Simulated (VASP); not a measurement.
# GePt under strain, part 4 of 4

Aim: follow the pressure of GePt through compression, expansion and shear. All runs use LDA. Left out of this account: at least 1 further run (fields: a reference on another mesh). The start is a cell from a database of measured crystal structures.

VASP 6.6.1; LDA; plane waves and PAW (Ge_d, Pt).

Still holding for the runs below: Spin-orbit coupling is off here; it can split and shift levels that hold much weight on Pt by tenths of an eV or more.

So far, pressure (GPa): step 2 (bands, cell as listed) -2.23; step 3 (cell volume +4.0 %) -8.68; step 4 (cell volume +8.0 %) -13.6; step 5 (bands, sheared, principal strains -2.3, -0.2, +2.6 %) -1.72; step 6 (cell volume -4.0 %) 6.08.

## (7) Bands, volume times 0.92

The cell is scaled evenly once more. A prediction first. A least-squares parabola for the 4 pressures of evenly scaled cells so far, P = -2.21 -184.0 t +461 t² GPa with t = ln(V/V₁) and V₁ the volume at scale 1, gives 16.34 GPa at t = -0.0834.

INCAR

```
SYSTEM = GePt
PREC = Accurate
ENCUT = 410
EDIFF = 1E-06
NELM = 100
ISMEAR = -1
SIGMA = 0.05
LREAL = .FALSE.
ALGO = Normal
GGA = CA
NBANDS = 71
LASPH = .TRUE.
LORBIT = 11
LWAVE = .FALSE.
LCHARG = .FALSE.
KPAR = 8
```

POSCAR

```
GePt
1.0
    5.5622354971      0.0000000000      0.0000000000
    0.0000000000      3.5956608905      0.0000000000
    0.0000000000      0.0000000000      5.9172304187
Ge Pt
4 4
Direct
    0.1850000000      0.2500000000      0.5900000000
    0.3150000000      0.7500000000      0.0900000000
    0.6850000000      0.2500000000      0.9100000000
    0.8150000000      0.7500000000      0.4100000000
    0.9995000000      0.2500000000      0.1908000000
    0.5005000000      0.7500000000      0.6908000000
    0.4995000000      0.2500000000      0.3092000000
    0.0005000000      0.7500000000      0.8092000000
```

KPOINTS

```
Automatic mesh
0
Gamma
5 8 5
0 0 0
```

KPOINTS_OPT

```
Line mode
12
Line-mode
Reciprocal
  0.00000000   0.00000000   0.00000000 GAMMA
  0.00000000  -0.50000000   0.00000000 X

  0.00000000  -0.50000000   0.00000000 X
 -0.50000000  -0.50000000   0.00000000 S

 -0.50000000  -0.50000000   0.00000000 S
 -0.50000000   0.00000000   0.00000000 Y

 -0.50000000   0.00000000   0.00000000 Y
  0.00000000   0.00000000   0.00000000 GAMMA

  0.00000000   0.00000000   0.00000000 GAMMA
  0.00000000   0.00000000  -0.50000000 Z

  0.00000000   0.00000000  -0.50000000 Z
  0.00000000  -0.50000000  -0.50000000 U

  0.00000000  -0.50000000  -0.50000000 U
 -0.50000000  -0.50000000  -0.50000000 R

 -0.50000000  -0.50000000  -0.50000000 R
 -0.50000000   0.00000000  -0.50000000 T

 -0.50000000   0.00000000  -0.50000000 T
  0.00000000   0.00000000  -0.50000000 Z

 -0.50000000   0.00000000   0.00000000 Y
 -0.50000000   0.00000000  -0.50000000 T

  0.00000000  -0.50000000  -0.50000000 U
  0.00000000  -0.50000000   0.00000000 X

 -0.50000000  -0.50000000   0.00000000 S
 -0.50000000  -0.50000000  -0.50000000 R
```

PAW data sets: Ge_d and Pt (LDA family, release 64).

Launch:

```sh
> mpirun -np 8 vasp_std
```

The program printed:

```text
[... set-up lines as in an earlier step ...]
 entering main loop
       N       E                     dE             d eps       ncg     rms          rms(c)
DAV:   1     0.105859208823E+04    0.10586E+04   -0.32909E+04  9226   0.308E+03
DAV:   2     0.141555078998E+03   -0.91704E+03   -0.83611E+03  6390   0.851E+02
DAV:   3    -0.450065423337E+02   -0.18656E+03   -0.17774E+03  6763   0.193E+02
DAV:   4    -0.564045919647E+02   -0.11398E+02   -0.11280E+02  7380   0.559E+01
DAV:   5    -0.566732351962E+02   -0.26864E+00   -0.26852E+00  7100   0.891E+00    0.278E+01
DAV:   6    -0.547205811606E+02    0.19527E+01   -0.41873E+00  7763   0.105E+01    0.130E+01
DAV:   7    -0.544421059246E+02    0.27848E+00   -0.34788E-01  8806   0.584E+00    0.602E+00
DAV:   8    -0.543747298545E+02    0.67376E-01   -0.10879E-01  7705   0.152E+00    0.518E-01
DAV:   9    -0.543733618273E+02    0.13680E-02   -0.99737E-03  8917   0.918E-01    0.291E-01
DAV:  10    -0.543730618747E+02    0.29995E-03   -0.17906E-03  9008   0.301E-01    0.756E-02
DAV:  11    -0.543730462735E+02    0.15601E-04   -0.11497E-04  7150   0.854E-02    0.254E-02
DAV:  12    -0.543730457863E+02    0.48721E-06   -0.89849E-06  8550   0.240E-02
   1 F= -.54373046E+02 E0= -.54365529E+02  d E =-.150339E-01
 Start KPOINTS_OPT (optional k-point list driver)
k-point batch [1-45\144]
       N       E                     dE             ncg
DAV:   1     0.386679471936E+05   -0.41990E+05     9295
DAV:   2    -0.295885767007E+04   -0.41627E+05     6390
DAV:   3    -0.114048239066E+05   -0.84460E+04     6765
DAV:   4    -0.119211859123E+05   -0.51636E+03     7429
DAV:   5    -0.119342586813E+05   -0.13073E+02     7198
DAV:   6    -0.119348109620E+05   -0.55228E+00     7844
DAV:   7    -0.119348359809E+05   -0.25019E-01     7653
DAV:   8    -0.119348373515E+05   -0.13706E-02     7990
DAV:   9    -0.119348374207E+05   -0.69207E-04     5784
DAV:  10    -0.119348374247E+05   -0.39657E-05     4554
DAV:  11    -0.119348374252E+05   -0.48996E-06     4070
[...]
k-point batch [136-144\144]
       N       E                     dE             ncg
DAV:   1     0.784687423997E+05   -0.18606E+05     1856
DAV:   2     0.701502690413E+05   -0.83185E+04     1278
DAV:   3     0.684381990729E+05   -0.17121E+04     1352
DAV:   4     0.683331494151E+05   -0.10505E+03     1406
DAV:   5     0.683304272590E+05   -0.27222E+01     1413
DAV:   6     0.683303132749E+05   -0.11398E+00     1546
DAV:   7     0.683303076906E+05   -0.55842E-02     1517
DAV:   8     0.683303073757E+05   -0.31497E-03     1628
DAV:   9     0.683303073638E+05   -0.11835E-04     1070
DAV:  10     0.683303073631E+05   -0.72994E-06      859
```

It took 52 s on 8 MPI ranks of Intel Xeon 6975P-C (Granite Rapids), shared host; peak memory 3.6 GiB; 5.7 min of CPU time.

OUTCAR, selected parts (step 7):

```text
   ENCUT  =  410.0 eV  30.13 Ry    5.49 a.u.   9.18  5.94  9.77*2*pi/ulx,y,z

   NELECT =      96.0000    total number of electrons

 E-fermi :  11.1096

 k-point     1 :       0.0000    0.0000    0.0000
  band No.  band energies     occupation
    ...
     44       8.0360      2.00000
     45       8.2467      2.00000
     46       9.2269      2.00000
     47       9.5027      2.00000
     48       9.9432      2.00000
     49      11.7662      0.00000
     50      12.3830      0.00000
     51      14.1653      0.00000
     52      14.3489      0.00000
     53      14.5729      0.00000
    ...

  Total       12.7411265     12.7798677     11.9102674      0.0000000      0.0000000      0.0000000
  in kB      172.4931412    173.0176308    161.2447240      0.0000000      0.0000000      0.0000000
  external PRESSURE =     168.9184987 kB  Pullay stress =       0.0000000 kB

 POSITION                                       TOTAL-FORCE (eV/Angst)
 -----------------------------------------------------------------------------------
      1.02901      0.89892      3.49117        -0.170946     -0.000000     -0.080532
      1.75210      2.69675      0.53255         0.170946      0.000000     -0.080532
      3.81013      0.89892      5.38468        -0.170946     -0.000000      0.080532
      4.53322      2.69675      2.42606         0.170946     -0.000000      0.080532
      5.55945      0.89892      1.12901         0.293020     -0.000000     -0.164305
      2.78390      2.69675      4.08762        -0.293020     -0.000000     -0.164305
      2.77834      0.89892      1.82961         0.293020      0.000000      0.164305
      0.00278      2.69675      4.78822        -0.293020      0.000000      0.164305
 -----------------------------------------------------------------------------------
    total drift:                                0.000000     -0.000000      0.000000

  FREE ENERGIE OF THE ION-ELECTRON SYSTEM (eV)
  ---------------------------------------------------
  free  energy   TOTEN  =       -54.3730457863 eV

  energy  without entropy=      -54.3580118790  energy(sigma->0) =      -54.36552883

[... 5 parts as in an earlier step ...]

[... 11 further parts left out ...]
```

Numbers from this step:

```
SCF cycles              : 12
free energy (TOTEN)     : -54.3730 eV
energy at zero smearing : -54.3655 eV
Fermi energy            : 11.11 eV
pressure                : 16.89 GPa
```

The electronic bands at the labelled points (eV, zero at the Fermi level; # counts the bands kept in this run):

```tsv
point	#21	#22	#23	#24	#25	#26	#27	#28
Γ	-2.86	-1.88	-1.61	-1.17	0.66	1.27	3.06	3.24
0.55 of the way	-2.72	-1.41	-1.18	-0.74	0.23	0.97	1.09	2.24
X	-2.91	-2.91	-1.94	-1.94	-0.14	-0.14	2.27	2.27
0.55 of the way	-2.54	-2.54	-2.13	-2.13	0.32	0.32	1.39	1.39
S	-2.20	-2.20	-2.20	-2.20	0.75	0.75	0.75	0.75
0.55 of the way	-2.07	-2.07	-1.06	-1.06	0.67	0.67	2.25	2.25
Y	-2.82	-2.82	0.07	0.07	1.22	1.22	2.41	2.41
0.45 of the way	-2.99	-2.19	-0.91	-0.59	1.38	1.88	2.31	2.77
Γ	-2.86	-1.88	-1.61	-1.17	0.66	1.27	3.06	3.24
0.45 of the way	-2.10	-2.06	-1.00	-0.88	1.05	1.40	2.56	2.63
Z	-2.15	-2.15	-0.01	-0.01	0.99	0.99	2.06	2.06
0.45 of the way	-2.08	-2.08	-1.05	-1.05	0.62	0.62	2.47	2.47
U	-2.87	-2.87	-2.48	-2.48	0.49	0.49	1.38	1.38
0.45 of the way	-2.87	-2.87	-2.79	-2.79	1.46	1.46	1.76	1.76
R	-2.81	-2.81	-2.81	-2.81	2.65	2.65	2.65	2.65
0.55 of the way	-1.26	-1.26	-0.33	-0.33	0.52	0.52	1.50	1.50
T	-1.57	-1.57	0.67	0.67	2.00	2.00	2.66	2.66
0.45 of the way	-1.73	-1.73	-0.02	-0.02	1.65	1.65	2.18	2.18
Z	-2.15	-2.15	-0.01	-0.01	0.99	0.99	2.06	2.06
jump to Y	-2.82	-2.82	0.07	0.07	1.22	1.22	2.41	2.41
0.45 of the way	-2.49	-2.49	0.39	0.39	1.69	1.69	2.07	2.07
T	-1.57	-1.57	0.67	0.67	2.00	2.00	2.66	2.66
jump to U	-2.87	-2.87	-2.48	-2.48	0.49	0.49	1.38	1.38
0.45 of the way	-2.87	-2.87	-2.33	-2.33	0.11	0.11	1.24	1.24
X	-2.91	-2.91	-1.94	-1.94	-0.14	-0.14	2.27	2.27
jump to S	-2.20	-2.20	-2.20	-2.20	0.75	0.75	0.75	0.75
```

Of the projections kept (Ge, Pt), the largest for each band there, as a share of the weight inside these atoms' spheres; weight between the spheres isn't counted:

```tsv
point	#21	#22	#23	#24	#25	#26	#27	#28
Γ	Pt 0.68	Ge 0.58	Pt 0.79	Pt 0.86	Pt 0.79	Pt 0.59	Ge 0.65	Ge 0.72
X	Pt 0.87	Pt 0.87	Pt 0.72	Pt 0.72	Pt 0.85	Pt 0.85	Pt 0.58	Pt 0.58
S	Pt 0.83	Pt 0.83	Pt 0.83	Pt 0.83	Pt 0.73	Pt 0.73	Pt 0.73	Pt 0.73
Y	Pt 0.98	Pt 0.98	Pt 0.54	Pt 0.54	Pt 0.55	Pt 0.55	Ge 0.56	Ge 0.56
Γ	Pt 0.68	Ge 0.58	Pt 0.79	Pt 0.86	Pt 0.79	Pt 0.59	Ge 0.65	Ge 0.72
Z	Pt 0.73	Pt 0.73	Pt 0.79	Pt 0.79	Pt 0.58	Pt 0.58	Ge 0.63	Ge 0.63
```

Force by atom:

```tsv
atom	x (eV/Å)	y (eV/Å)	z (eV/Å)	size
Ge1	-0.171	0.000	-0.081	0.189
Ge2	0.171	0.000	-0.081	0.189
Ge3	-0.171	0.000	0.081	0.189
Ge4	0.171	0.000	0.081	0.189
Pt5	0.293	0.000	-0.164	0.336
Pt6	-0.293	0.000	-0.164	0.336
Pt7	0.293	0.000	0.164	0.336
Pt8	-0.293	0.000	0.164	0.336
```

 The pressure is 16.89 GPa. The parabola predicted 16.34 GPa, -0.55 GPa off.

## (8) Bands, atoms displaced by up to 0.19 Å

In the first cell the atoms are moved off their sites at random; since the same shifts repeat in every cell, this is a frozen displacement of whole sublattices.

INCAR is that of step 7.

POSCAR

```
GePt
1.0
    5.7190000000      0.0000000000      0.0000000000
    0.0000000000      3.6970000000      0.0000000000
    0.0000000000      0.0000000000      6.0840000000
Ge Pt
4 4
Direct
    0.1806300000      0.2303940000      0.5960680000
    0.3180790000      0.7707920000      0.0964370000
    0.6766950000      0.2129200000      0.9298390000
    0.8181660000      0.7336510000      0.4106380000
    1.0166220000      0.2430330000      0.2172630000
    0.4854340000      0.7336090000      0.7119410000
    0.5155150000      0.2234460000      0.3089000000
    0.0171870000      0.7774740000      0.7904480000
```

KPOINTS is that of step 7.

KPOINTS_OPT is that of step 7.

Launch:

```sh
> mpirun -np 8 vasp_std
```

The program printed:

```text
[... set-up lines as in an earlier step ...]
 entering main loop
       N       E                     dE             d eps       ncg     rms          rms(c)
DAV:   1     0.107503429623E+04    0.10750E+04   -0.33308E+04 20507   0.302E+03
DAV:   2     0.145412857746E+03   -0.92962E+03   -0.84857E+03 14342   0.868E+02
DAV:   3    -0.437430704209E+02   -0.18916E+03   -0.17975E+03 15238   0.192E+02
DAV:   4    -0.559119785069E+02   -0.12169E+02   -0.12032E+02 16495   0.579E+01
DAV:   5    -0.562058123359E+02   -0.29383E+00   -0.29369E+00 15919   0.944E+00    0.232E+01
DAV:   6    -0.543282762598E+02    0.18775E+01   -0.46834E+00 17329   0.107E+01    0.108E+01
DAV:   7    -0.540683605492E+02    0.25992E+00   -0.46190E-01 19758   0.602E+00    0.553E+00
DAV:   8    -0.539976378966E+02    0.70723E-01   -0.13963E-01 17501   0.321E+00    0.718E-01
DAV:   9    -0.539946338905E+02    0.30040E-02   -0.14366E-02 18856   0.109E+00    0.387E-01
DAV:  10    -0.539935301781E+02    0.11037E-02   -0.41244E-03 19843   0.616E-01    0.157E-01
DAV:  11    -0.539934989213E+02    0.31257E-04   -0.80757E-04 16228   0.207E-01    0.519E-02
DAV:  12    -0.539934878806E+02    0.11041E-04   -0.79995E-05 19278   0.971E-02    0.296E-02
DAV:  13    -0.539934846777E+02    0.32029E-05   -0.15889E-05 18278   0.498E-02    0.856E-03
DAV:  14    -0.539934848459E+02   -0.16815E-06   -0.36793E-06 13463   0.207E-02
   1 F= -.53993485E+02 E0= -.53981926E+02  d E =-.231170E-01
 Start KPOINTS_OPT (optional k-point list driver)
k-point batch [1-101\144]
       N       E                     dE             ncg
DAV:   1     0.772103950868E+05   -0.99349E+05    20587
DAV:   2    -0.169243142964E+05   -0.94135E+05    14366
DAV:   3    -0.358805444215E+05   -0.18956E+05    15157
DAV:   4    -0.370834006483E+05   -0.12029E+04    16505
DAV:   5    -0.371137691453E+05   -0.30368E+02    15977
DAV:   6    -0.371150434574E+05   -0.12743E+01    17989
DAV:   7    -0.371150934105E+05   -0.49953E-01    16754
DAV:   8    -0.371150962633E+05   -0.28527E-02    18487
DAV:   9    -0.371150963992E+05   -0.13591E-03    12732
DAV:  10    -0.371150964066E+05   -0.74457E-05    10013
DAV:  11    -0.371150964078E+05   -0.11470E-05     9209
DAV:  12    -0.371150964082E+05   -0.44890E-06     9110
k-point batch [102-144\144]
       N       E                     dE             ncg
DAV:   1     0.131590429435E+06   -0.58541E+05     8709
DAV:   2     0.913157474212E+05   -0.40275E+05     6106
DAV:   3     0.832058075072E+05   -0.81099E+04     6451
DAV:   4     0.826875586674E+05   -0.51825E+03     7052
DAV:   5     0.826744032897E+05   -0.13155E+02     6821
DAV:   6     0.826738553584E+05   -0.54793E+00     7607
DAV:   7     0.826738340154E+05   -0.21343E-01     7188
DAV:   8     0.826738328407E+05   -0.11747E-02     7821
DAV:   9     0.826738327831E+05   -0.57642E-04     5455
DAV:  10     0.826738327799E+05   -0.31466E-05     4246
DAV:  11     0.826738327794E+05   -0.48109E-06     3922
```

The job ended after 77 s (8 MPI ranks; peak memory 6.6 GiB; 8.6 min of CPU time).

OUTCAR, selected parts (step 8):

```text
   NELECT =      96.0000    total number of electrons

 E-fermi :   9.6003

 k-point     1 :       0.0000    0.0000    0.0000
  band No.  band energies     occupation
    ...
     44       6.9714      2.00000
     45       7.2445      2.00000
     46       8.0930      2.00000
     47       8.3011      2.00000
     48       8.9140      2.00000
     49      10.5352      0.00000
     50      10.6466      0.00000
     51      12.2898      0.00000
     52      12.7600      0.00000
     53      13.0198      0.00000
    ...

  Total        1.2837889      3.1244592      1.4134027      2.0789478     -0.6177262     -0.9319961
  in kB       15.9898889     38.9158645     17.6042590     25.8937781     -7.6939230    -11.6082281
  external PRESSURE =      24.1700041 kB  Pullay stress =       0.0000000 kB

 POSITION                                       TOTAL-FORCE (eV/Angst)
 -----------------------------------------------------------------------------------
      1.03302      0.85177      3.62648         1.451989      1.914973     -1.086057
      1.81909      2.84962      0.58672        -0.519184     -1.296944     -0.058378
      3.87002      0.78717      5.65714         0.891552      0.647291     -0.582747
      4.67909      2.71231      2.49832        -0.736095      0.185531      0.775880
      0.09506      0.89849      1.32183        -0.151397      0.112516     -1.431656
      2.77620      2.71215      4.33145         1.573284     -0.680434     -0.848623
      2.94823      0.82608      1.87935        -0.306379      0.742677      1.142990
      0.09829      2.87432      4.80909        -2.203769     -1.625610      2.088590
 -----------------------------------------------------------------------------------
    total drift:                                0.002557      0.003611      0.000969

  FREE ENERGIE OF THE ION-ELECTRON SYSTEM (eV)
  ---------------------------------------------------
  free  energy   TOTEN  =       -53.9934848459 eV

  energy  without entropy=      -53.9703678496  energy(sigma->0) =      -53.98192635

[... 5 parts as in an earlier step ...]

[... 12 further parts left out ...]
```

This step gave:

```yaml
scf_cycles: 14
irreducible_k_points: 101
symmetry_operations: 1
free_energy_toten: -53.9935 eV
energy_at_zero_smearing: -53.9819 eV
fermi_energy: 9.600 eV
pressure: 2.417 GPa
```

The electronic bands at the labelled points (eV, zero at the Fermi level; # counts the bands kept in this run):

```tsv
point	#22	#23	#24	#25	#26	#27	#28	#29
Γ	-2.36	-1.51	-1.30	-0.69	0.94	1.05	2.69	3.16
0.45 of the way	-2.19	-1.22	-0.96	-0.50	0.58	0.89	1.17	2.09
X	-2.62	-2.52	-1.50	-1.24	-0.30	-0.21	1.97	2.04
0.45 of the way	-2.52	-2.39	-1.61	-1.49	-0.01	0.10	1.28	1.56
S	-2.00	-1.86	-1.77	-1.72	0.20	0.42	0.70	0.75
0.45 of the way	-1.81	-1.63	-0.99	-0.82	0.54	0.81	1.42	1.72
Y	-2.63	-2.51	-0.31	0.15	1.21	1.55	2.33	2.48
0.55 of the way	-2.57	-1.95	-0.71	-0.46	1.29	1.61	2.33	2.86
Γ	-2.36	-1.51	-1.30	-0.69	0.94	1.05	2.69	3.16
0.55 of the way	-1.99	-1.41	-0.52	-0.30	1.10	1.41	2.16	2.59
Z	-1.58	-1.45	-0.10	0.12	0.84	1.26	2.20	2.23
0.45 of the way	-1.92	-1.68	-0.79	-0.65	0.37	0.67	2.27	2.39
U	-2.65	-2.56	-2.27	-2.02	0.34	0.55	1.11	1.19
0.45 of the way	-2.72	-2.61	-2.41	-2.30	0.94	1.19	1.60	1.69
R	-2.70	-2.65	-2.54	-2.43	2.02	2.27	2.54	2.66
0.45 of the way	-1.34	-1.25	-0.87	-0.60	0.64	0.84	1.67	1.87
T	-1.09	-0.82	0.53	0.86	1.75	2.05	2.65	2.76
0.45 of the way	-1.27	-0.96	-0.03	0.21	1.51	1.78	2.06	2.19
Z	-1.58	-1.45	-0.10	0.12	0.84	1.26	2.20	2.23
jump to Y	-2.63	-2.51	-0.31	0.15	1.21	1.55	2.33	2.48
0.45 of the way	-2.06	-1.88	0.08	0.43	1.63	1.86	2.06	2.19
T	-1.09	-0.82	0.53	0.86	1.75	2.05	2.65	2.76
jump to U	-2.65	-2.56	-2.27	-2.02	0.34	0.55	1.11	1.19
0.45 of the way	-2.56	-2.33	-2.03	-1.76	-0.13	-0.02	1.10	1.29
X	-2.62	-2.52	-1.50	-1.24	-0.30	-0.21	1.97	2.04
jump to S	-2.00	-1.86	-1.77	-1.72	0.20	0.42	0.70	0.75
```

Of the projections kept (Ge, Pt), the largest for each band there, as a share of the weight inside these atoms' spheres; weight between the spheres isn't counted:

```tsv
point	#22	#23	#24	#25	#26	#27	#28	#29
Γ	Pt 0.68	Pt 0.78	Ge 0.52	Pt 0.92	Pt 0.82	Pt 0.61	Ge 0.66	Ge 0.74
X	Pt 0.86	Pt 0.84	Pt 0.71	Pt 0.71	Pt 0.87	Pt 0.86	Pt 0.65	Pt 0.62
S	Pt 0.80	Pt 0.82	Pt 0.79	Pt 0.81	Pt 0.73	Pt 0.74	Pt 0.74	Pt 0.74
Y	Pt 0.98	Pt 0.97	Pt 0.53	Pt 0.53	Pt 0.55	Pt 0.56	Ge 0.51	Ge 0.54
Γ	Pt 0.68	Pt 0.78	Ge 0.52	Pt 0.92	Pt 0.82	Pt 0.61	Ge 0.66	Ge 0.74
Z	Pt 0.69	Pt 0.69	Pt 0.84	Pt 0.79	Pt 0.55	Pt 0.57	Ge 0.55	Ge 0.56
```

Force by atom:

```tsv
atom	x (eV/Å)	y (eV/Å)	z (eV/Å)	size
Ge1	1.45	1.91	-1.09	2.64
Ge2	-0.52	-1.30	-0.06	1.40
Ge3	0.89	0.65	-0.58	1.25
Ge4	-0.74	0.19	0.78	1.09
Pt5	-0.15	0.11	-1.43	1.44
Pt6	1.57	-0.68	-0.85	1.91
Pt7	-0.31	0.74	1.14	1.40
Pt8	-2.20	-1.63	2.09	3.44
```

 The pressure is 2.42 GPa, and the symmetry operations fall from 8 to 1.

## (9) The runs together

| cell | mesh | pressure (GPa) | gap (eV) |
| --- | --- | --- | --- |
| cell as listed | 5×8×5 | -2.23 | none |
| volume times 1.04 | 5×8×5 | -8.68 | none |
| volume times 1.08 | 5×8×5 | -13.65 | none |
| sheared, principal strains -2.3, -0.2, +2.6 % | 5×8×5 | -1.72 | none |
| volume times 0.96 | 5×8×5 | 6.08 | none |
| volume times 0.92 | 5×8×5 | 16.89 | none |
| atoms displaced by up to 0.19 Å | 5×8×5 | 2.42 | none |

## (10) Outcome

| Item | Value |
| --- | --- |
| pressure, cell as listed | -2.23 GPa |
| pressure, volume times 1.04 | -8.68 GPa |
| pressure, volume times 1.08 | -13.6 GPa |
| pressure, sheared, principal strains -2.3, -0.2, +2.6 % | -1.72 GPa |
| pressure, volume times 0.96 | 6.08 GPa |
| pressure, volume times 0.92 | 16.9 GPa |
| pressure, atoms displaced by up to 0.19 Å | 2.42 GPa |
| bulk modulus at the listed volume, shape and positions held | 186 GPa |

**Reading.** The slope of pressure against ln V at the listed volume gives a bulk modulus of 186 GPa at fixed shape and positions, above that of a cell free to relax. The atoms were not relaxed in the changed cells. Spin-orbit coupling is left out, and with elements this heavy it would split and shift bands near the Fermi level.

[Lines on the potential files, build, host, timing and source positions are cut from VASP's logs without a mark.]

[Logs are printed without paths, hosts, clocks, repeated set-up lines and the standing remarks that a program may print on its own settings, such as how far it seeks lower states.]

[Hosts, paths, dates, database ids (printed as entryN), source tags and the programs' standing remarks are cut or masked in the printed files.]

[A measured line is paired with the nearest computed mode of its activity, which favours agreement.]

[In band tables of VASP the shares of atoms and orbitals are scaled to a sum of 1 inside the atoms' spheres.]
